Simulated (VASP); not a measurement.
The system is LaBi.

```
La Bi
1.0
     0.00000    3.28250    3.28250
     3.28250    0.00000    3.28250
     3.28250    3.28250    0.00000
La Bi
1 1
Direct
  0.00000 0.00000 0.00000
  0.50000 0.50000 0.50000
```

```yaml
Program: VASP 6.6.1
Task: relaxation of cell and atoms
Functional: PBE
Potentials_or_basis: VASP PAW PBE potentials, release 64 (La, Bi)
Cutoff: 300 eV
k_mesh: 5 × 5 × 5
Occupations: methfessel-paxton, width 0.1 eV
Spin: no spin polarisation
```

At the start: pressure 2.3 GPa; volume 35.37 Å³/atom.

Problem. How do energy, volume and symmetry change on relaxing?

Solution. Over 3 steps the energy falls by 10.9 meV/atom and the volume is 36.95 Å³/atom (+4.5 %); space group Fm-3m (No. 225, to 0.05 Å).

Step by step:
```
step  energy change (eV)  largest force (eV/Å)  pressure (GPa)  volume (Å³)
   1              0.0000                0.0000            2.28        70.74
   2             -0.0128                0.0000           -1.32        76.02
   3             -0.0219                0.0000           -0.01        73.90
```

Final structure:
```cif
data_structure
_symmetry_space_group_name_H-M 'P 1'
_symmetry_Int_Tables_number 1
_cell_length_a 4.7103
_cell_length_b 4.7103
_cell_length_c 4.7103
_cell_angle_alpha 60.000
_cell_angle_beta 60.000
_cell_angle_gamma 60.000
_cell_volume 73.90
loop_
_atom_site_label
_atom_site_type_symbol
_atom_site_fract_x
_atom_site_fract_y
_atom_site_fract_z
_atom_site_occupancy
La1 La 0.00000 0.00000 0.00000 1
Bi1 Bi 0.50000 0.50000 0.50000 1
```

Timing: the PBE cell relaxation behind this (2 atoms in its input) took 20 s on one MPI rank of AMD EPYC 7R13 (Zen 3). The command was `mpirun -np 1 vasp_std > vasp.out`. The host was shared, so the time is rough.
